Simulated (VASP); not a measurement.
# BaFe2S3 (Cmcm) in VASP: single point with PBEsol

Aim: the single point of BaFe2S3 with PBEsol.

All numbers are computed with VASP 6.6.1; they aren't measurements. Logs are shortened: lines on timing, memory, paths and dates and some standing lists are left out, and cuts for length are marked.

### 1 The cell of the first run

It takes space group Cmcm (No. 63, orthorhombic). Conventional cell: a = 8.914 Å, b = 11.385 Å, c = 5.364 Å, α = 90.00°, β = 90.00°, γ = 90.00°. Within 4.6 Å of Ba (site symmetry m2m) lie 12 S at 3.33 to 4.53 Å and 8 Fe at 3.98 to 4.06 Å. Fe (site symmetry 2) has 4 S at 2.30 to 2.32 Å and 3 Fe at 2.68 to 2.74 Å within 3.0 Å. Within 3.0 Å of S (site symmetry m) lie 2 Fe at 2.30 Å. S (site symmetry m2m) has 4 Fe at 2.32 Å within 3.1 Å.

### 2 Single point, PBEsol

Contents of INCAR:

```
ALGO     = Normal         # electronic algorithm
EDIFF    = 1E-6           # SCF threshold, eV
ENCUT    = 520            # plane-wave cutoff, eV
GGA      = PS             # functional
ISIF     = 2              # what is computed and relaxed
ISMEAR   = 0              # smearing method
LASPH    = True           # aspherical terms in the spheres
LCHARG   = False          # write CHGCAR
LREAL    = False          # projectors in reciprocal space
LWAVE    = False          # write WAVECAR
NBANDS   = 56             # bands
NELM     = 100            # most SCF steps
PREC     = Accurate       # precision mode
SIGMA    = 0.0534         # smearing width, eV
```

Contents of KPOINTS:

```
k-points
0
Gamma
  5 5 6
```

Contents of POSCAR:

```
BaFe2S3
1.0
    4.4567907000      5.6925752700      0.0000000000
    4.4567907000     -5.6925752700      0.0000000000
    0.0000000000      0.0000000000     -5.3642843200
Ba Fe S
2 4 6
Direct
    0.6859000000      0.3141000000      0.7500000000
    0.3141000000      0.6859000000      0.2500000000
    0.8464000000      0.8464000000      0.0000000000
    0.1536000000      0.1536000000      0.5000000000
    0.1536000000      0.1536000000      0.0000000000
    0.8464000000      0.8464000000      0.5000000000
    0.5842000000      0.8306000000      0.7500000000
    0.4158000000      0.1694000000      0.2500000000
    0.8306000000      0.5842000000      0.2500000000
    0.1694000000      0.4158000000      0.7500000000
    0.1147000000      0.8853000000      0.7500000000
    0.8853000000      0.1147000000      0.2500000000
```

Potentials or basis: VASP PAW PBE potentials, release 64 (Ba_sv, Fe, S).

The run is started by

```sh
cat potpaw_PBE.64/Ba_sv/POTCAR potpaw_PBE.64/Fe/POTCAR potpaw_PBE.64/S/POTCAR > POTCAR
mpirun -np 1 vasp_std > vasp.out
```

OUTCAR:

```text
EDIFF = 1E-6
   ENCUT = 520
   GGA = PS
   ISIF = 2
   ISMEAR = 0
   LASPH = True
   LREAL = False
   NELM = 100
   PREC = Accurate

 ion  position               nearest neighbor table
   1  0.686  0.314  0.750-   8 3.33   9 3.33   8 3.33   9 3.33   7 3.40  10 3.40  12 3.51  12 3.51

   2  0.314  0.686  0.250-   7 3.33  10 3.33   7 3.33  10 3.33   9 3.40   8 3.40  11 3.51  11 3.51

   3  0.846  0.846  0.000-   7 2.30   9 2.30  11 2.32  12 2.32   6 2.68   6 2.68   5 2.74
   4  0.154  0.154  0.500-   8 2.30  10 2.30  11 2.32  12 2.32   5 2.68   5 2.68   6 2.74
   5  0.154  0.154  0.000-   8 2.30  10 2.30  11 2.32  12 2.32   4 2.68   4 2.68   3 2.74
   6  0.846  0.846  0.500-   7 2.30   9 2.30  11 2.32  12 2.32   3 2.68   3 2.68   4 2.74
   7  0.584  0.831  0.750-   3 2.30   6 2.30   2 3.33   2 3.33   1 3.40
   8  0.416  0.169  0.250-   4 2.30   5 2.30   1 3.33   1 3.33   2 3.40
   9  0.831  0.584  0.250-   3 2.30   6 2.30   1 3.33   1 3.33   2 3.40
  10  0.169  0.416  0.750-   4 2.30   5 2.30   2 3.33   2 3.33   1 3.40
  11  0.115  0.885  0.750-   3 2.32   4 2.32   5 2.32   6 2.32   2 3.51   2 3.51
  12  0.885  0.115  0.250-   3 2.32   4 2.32   5 2.32   6 2.32   1 3.51   1 3.51

  LATTYP: Found a base centered orthorhombic cell.
 ALAT       =     8.9135814000
 B/A-ratio  =     1.2772812665
 C/A-ratio  =     0.6018102129

  Lattice vectors:

 A1 = (   4.4567907000,   5.6925752700,   0.0000000000)
 A2 = (   4.4567907000,  -5.6925752700,   0.0000000000)
 A3 = (   0.0000000000,   0.0000000000,  -5.3642843200)

Analysis of symmetry for initial positions (statically):
=====================================================================
 Subroutine PRICEL returns:
 Original cell was already a primitive cell.

 Routine SETGRP: Setting up the symmetry group for a
 base centered orthorhombic supercell.

 Subroutine GETGRP returns: Found  8 space group operations
 (whereof  4 operations were pure point group operations)
 out of a pool of  8 trial point group operations.

The static configuration has the point symmetry C_2h.
 The point group associated with its full space group is D_2h.

Analysis of symmetry for dynamics (positions and initial velocities):
=====================================================================
 Subroutine PRICEL returns:
 Original cell was already a primitive cell.

 Routine SETGRP: Setting up the symmetry group for a
 base centered orthorhombic supercell.

 Subroutine GETGRP returns: Found  8 space group operations
 (whereof  4 operations were pure point group operations)
 out of a pool of  8 trial point group operations.

The dynamic configuration has the point symmetry C_2h.
 The point group associated with its full space group is D_2h.

 Subroutine INISYM returns: Found  8 space group operations
 (whereof  4 operations are pure point group operations),
 and found     1 'primitive' translations

----------------------------------------------------------------------------------------

                                     Primitive cell

  volume of cell :     272.1904

  direct lattice vectors                    reciprocal lattice vectors
     4.456790700  5.692575270  0.000000000     0.112188351  0.087833709  0.000000000
     4.456790700 -5.692575270  0.000000000     0.112188351 -0.087833709  0.000000000
     0.000000000  0.000000000 -5.364284320     0.000000000  0.000000000 -0.186418158

  length of vectors
     7.229688551  7.229688551  5.364284320     0.142481531  0.142481531  0.186418158

  position of ions in fractional coordinates (direct lattice)
     0.685900000  0.314100000  0.750000000
     0.314100000  0.685900000  0.250000000
     0.846400000  0.846400000  0.000000000
     0.153600000  0.153600000  0.500000000
     0.153600000  0.153600000  0.000000000
     0.846400000  0.846400000  0.500000000
     0.584200000  0.830600000  0.750000000
     0.415800000  0.169400000  0.250000000
     0.830600000  0.584200000  0.250000000
     0.169400000  0.415800000  0.750000000
     0.114700000  0.885300000  0.750000000
     0.885300000  0.114700000  0.250000000

  ion indices of the primitive-cell ions
   primitive index   ion index
                 1           1
                 2           2
                 3           3
                 4           4
                 5           5
                 6           6
                 7           7
                 8           8
                 9           9
                10          10
                11          11
                12          12

----------------------------------------------------------------------------------------

 KPOINTS: k-points

Automatic generation of k-mesh.
 Grid dimensions read from file:
 generate k-points for:    5    5    6

 Generating k-lattice:

  Cartesian coordinates                     Fractional coordinates (reciprocal lattice)
     0.022437670  0.017566742  0.000000000     0.200000000  0.000000000  0.000000000
     0.022437670 -0.017566742  0.000000000     0.000000000  0.200000000  0.000000000
     0.000000000  0.000000000 -0.031069693     0.000000000  0.000000000  0.166666667

  Length of vectors
     0.028496306  0.028496306  0.031069693

  Shift w.r.t. Gamma in fractional coordinates (k-lattice)
     0.000000000  0.000000000  0.000000000

 Subroutine IBZKPT returns following result:
 ===========================================

 Found     36 irreducible k-points:

 Following reciprocal coordinates:
            Coordinates               Weight
  0.000000  0.000000  0.000000      1.000000
  0.200000 -0.000000  0.000000      4.000000
  0.400000 -0.000000  0.000000      4.000000
  0.200000  0.200000  0.000000      2.000000
  0.400000  0.200000  0.000000      4.000000
 -0.400000  0.200000  0.000000      4.000000
[... 16 lines left out ...]
  0.400000  0.200000  0.333333      8.000000
 -0.400000  0.200000  0.333333      8.000000
 [... further k-points ...]
   k-points           NKPTS =     36   k-points in BZ     NKDIM =     36   number of bands    NBANDS=     56
   number of dos      NEDOS =    301   number of ions     NIONS =     12
   total plane-waves  NPLWV = 116640
   dimension x,y,z NGX =    54 NGY =   54 NGZ =   40
   dimension x,y,z NGXF=   108 NGYF=  108 NGZF=   80
   ions per type =               2   4   6
   NGX,Y,Z   is equivalent  to a cutoff of  12.42, 12.42, 12.40 a.u.
   NGXF,Y,Z  is equivalent  to a cutoff of  24.83, 24.83, 24.79 a.u.
 SYSTEM =  unknown system
   PREC   = accura    normal or accurate (medium, high low for compatibility)
   ISTART =      0    job   : 0-new  1-cont  2-samecut
   ICHARG =      2    charge: 1-file 2-atom 10-const
   ISPIN  =      1    spin polarized calculation?
   LNONCOLLINEAR =      F non collinear calculations
   LSORBIT =      F    spin-orbit coupling
   LASPH  =      T    aspherical Exc in radial PAW
   ENCUT  =  520.0 eV  38.22 Ry    6.18 a.u.  13.44 13.44  9.97*2*pi/ulx,y,z
   NELM   =    100;   NELMIN=  2; NELMDL= -5     # of ELM steps
   EDIFF  = 0.1E-05   stopping-criterion for ELM
   LREAL  =      F    real-space projection
   EDIFFG = 0.1E-04   stopping-criterion for IOM
   NSW    =      0    number of steps for IOM
   IBRION =     -1    ionic relax: 0-MD 1-quasi-New 2-CG
   NFREE  =      0    steps in history (QN), initial steepest desc. (CG)
   ISIF   =      2    stress and relaxation
   ISYM   =      2    0-nonsym 1-usesym 2-fastsym
   POTIM  = 0.5000    time-step for ionic-motion
   TEBEG  =    0.0;   TEEND  =   0.0 temperature during run
   PSTRESS=    0.0 pullay stress
   NELECT =      88.0000    total number of electrons
   NUPDOWN=      -1.0000    fix difference up-down
   EMIN   =  10.00;   EMAX   =-10.00  energy-range for DOS
   EFERMI =   0.00;   METHOD = LEGACY
   ISMEAR =     0;   SIGMA  =   0.05  broadening in eV -4-tet -1-fermi 0-gaus
   EFERMI_NEDOS =   21; number of points for ismear=-14 and -15
   IALGO  =     38    algorithm
   IMIX   =      4    mixing-type and parameters
     AMIX     =   0.40;   BMIX     =  1.00
     AMIX_MAG =   1.60;   BMIX_MAG =  1.00
  volume/ion in A,a.u.               =      22.68       153.07
  Fermi-wavevector in a.u.,A,eV,Ry     =   1.123599  2.123295 17.177020  1.262475
  Thomas-Fermi vector in A             =   2.260266
   LORBIT       =      0    0 simple, 1 ext, 2 COOP (PROOUT), +10 PAW based schemes
   GGA     = PS    functional components
   LHFCALC =     F    Hartree Fock is set to
   AEXX    =    0.0000 exact exchange contribution
   IVDW    =     0    specifies the selected vdW correction
   LEPSILON=     F    determine dielectric tensor
   LRPA    =     F    only Hartree local field effects (RPA)
 non-spin polarized calculation
 Gauss-broadening in eV      SIGMA  =   0.05
  energy-cutoff  :      520.00
  volume of cell :      272.19
 maximum number of plane-waves:      7356
 NGX is ok and might be reduce to    54
   NGX = 27   NGY = 27   NGZ = 19

 number of electron      88.0000028 magnetization

 Free energy of the ion-electron system (eV)
  ---------------------------------------------------
  ext. energy  EPLUGINS =         0.00000000
  ---------------------------------------------------
  free energy    TOTEN  =       -76.30254523 eV

  energy without entropy =      -76.28934538  energy(sigma->0) =      -76.29594530

 E-fermi :   3.8147     XC(G=0):  -9.7004

 val. band max:        3.7983670409   @ k =  -0.2000   0.2000   0.1667
 cond. band min:       3.8162049704   @ k =   0.4000  -0.0000   0.0000
 fundamental gap:      0.0178379295
 Fermi energy:         3.8146578088

 k-point     1 :       0.0000    0.0000    0.0000
  band No.  band energies     occupation
      1     -24.3174      2.00000
      2     -24.3109      2.00000
      3     -10.4216      2.00000
      4      -9.9069      2.00000
      5      -9.8572      2.00000
      6      -9.5332      2.00000
[... 1405 lines left out ...]
     55       7.1548      0.00000
     56       7.2987      0.00000

 [... further k-points ...]

------------------------ aborting loop because EDIFF is reached ----------------------------------------

  FORCE on cell =-STRESS in cart. coord.  units (eV):
  Direction    XX          YY          ZZ          XY          YZ          ZX
  --------------------------------------------------------------------------------------
  -------------------------------------------------------------------------------------
  Total      -21.9295726    -22.0869733    -23.5893147      0.0000000     -0.0000000      0.0000000
  in kB     -129.0826715   -130.0091695   -138.8523078      0.0000000     -0.0000000      0.0000000
  external PRESSURE =    -132.6480496 kB  Pullay stress =       0.0000000 kB

 VOLUME and BASIS-vectors are now :
 -----------------------------------------------------------------------------
  energy-cutoff  :      520.00
  volume of cell :      272.19
      direct lattice vectors                 reciprocal lattice vectors
     4.456790700  5.692575270  0.000000000     0.112188351  0.087833709  0.000000000
     4.456790700 -5.692575270  0.000000000     0.112188351 -0.087833709  0.000000000
     0.000000000  0.000000000 -5.364284320     0.000000000  0.000000000 -0.186418158

 POSITION                                       TOTAL-FORCE (eV/Angst)
 -----------------------------------------------------------------------------------
      4.45679      2.11650     -4.02321         0.000000      0.094594      0.000000
      4.45679     -2.11650     -1.34107         0.000000     -0.094594     -0.000000
      7.54446      0.00000      0.00000         0.645304     -0.000000      0.000000
      1.36913      0.00000     -2.68214        -0.645304     -0.000000      0.000000
      1.36913      0.00000      0.00000        -0.645304     -0.000000     -0.000000
      7.54446      0.00000     -2.68214         0.645304     -0.000000     -0.000000
      6.30547     -1.40265     -4.02321         1.248468      1.664816      0.000000
      2.60811      1.40265     -1.34107        -1.248468     -1.664816     -0.000000
      6.30547      1.40265     -1.34107         1.248468     -1.664816     -0.000000
      2.60811     -1.40265     -4.02321        -1.248468      1.664816      0.000000
      4.45679     -4.38670     -4.02321         0.000000     -2.695700     -0.000000
      4.45679      4.38670     -1.34107         0.000000      2.695700      0.000000
 -----------------------------------------------------------------------------------
    total drift:                               -0.000000      0.000000      0.000000

  FREE ENERGIE OF THE ION-ELECTRON SYSTEM (eV)
  ---------------------------------------------------
  free  energy   TOTEN  =       -76.3025452278 eV

  energy  without entropy=      -76.2893453753  energy(sigma->0) =      -76.29594530
```

Run time: 23 min. Hardware: 1 thread of Intel Xeon Platinum 8488C (Sapphire Rapids), shared host; peak memory 0.62 GiB.

What came out:

```
Free energy            : -76.3025 eV
Pressure               : -13.3 GPa
Largest force          : 2.696 eV/Å
Band gap on the k mesh : zero (bands 44 and 45 overlap by 0.21 eV)
```

Forces in eV/Å, atoms in the order of the input:
```
Ba   0.000  0.095  0.000
Ba   0.000 -0.095  0.000
Fe   0.645  0.000  0.000
Fe  -0.645  0.000  0.000
Fe  -0.645  0.000  0.000
Fe   0.645  0.000  0.000
S    1.248  1.665  0.000
S   -1.248 -1.665  0.000
S    1.248 -1.665  0.000
S   -1.248  1.665  0.000
S    0.000 -2.696  0.000
S    0.000  2.696  0.000
```

Stress tensor (GPa, compression positive):
```
-12.91   0.00   0.00
  0.00 -13.00   0.00
  0.00   0.00 -13.89
```

Levels at points of the mesh, in eV from the Fermi level:
```
           k point  band 42  band 43  band 44  band 45  band 46  band 47
(0.00, 0.00, 0.00)    -0.48    -0.31    -0.21    -0.10     0.23     0.34
(0.00, 0.00, 0.50)    -0.74    -0.08    -0.08     0.50     0.50     0.51
```

Caveat: the cell stands under tension; the PAW data sets were made with another functional, which shifts forces and pressure a little; spin-orbit coupling is left out, which moves the levels of the heavy elements; the run has no spin polarisation. Spin polarisation is off, so any magnetic state and its effect on volume and gap are missing.
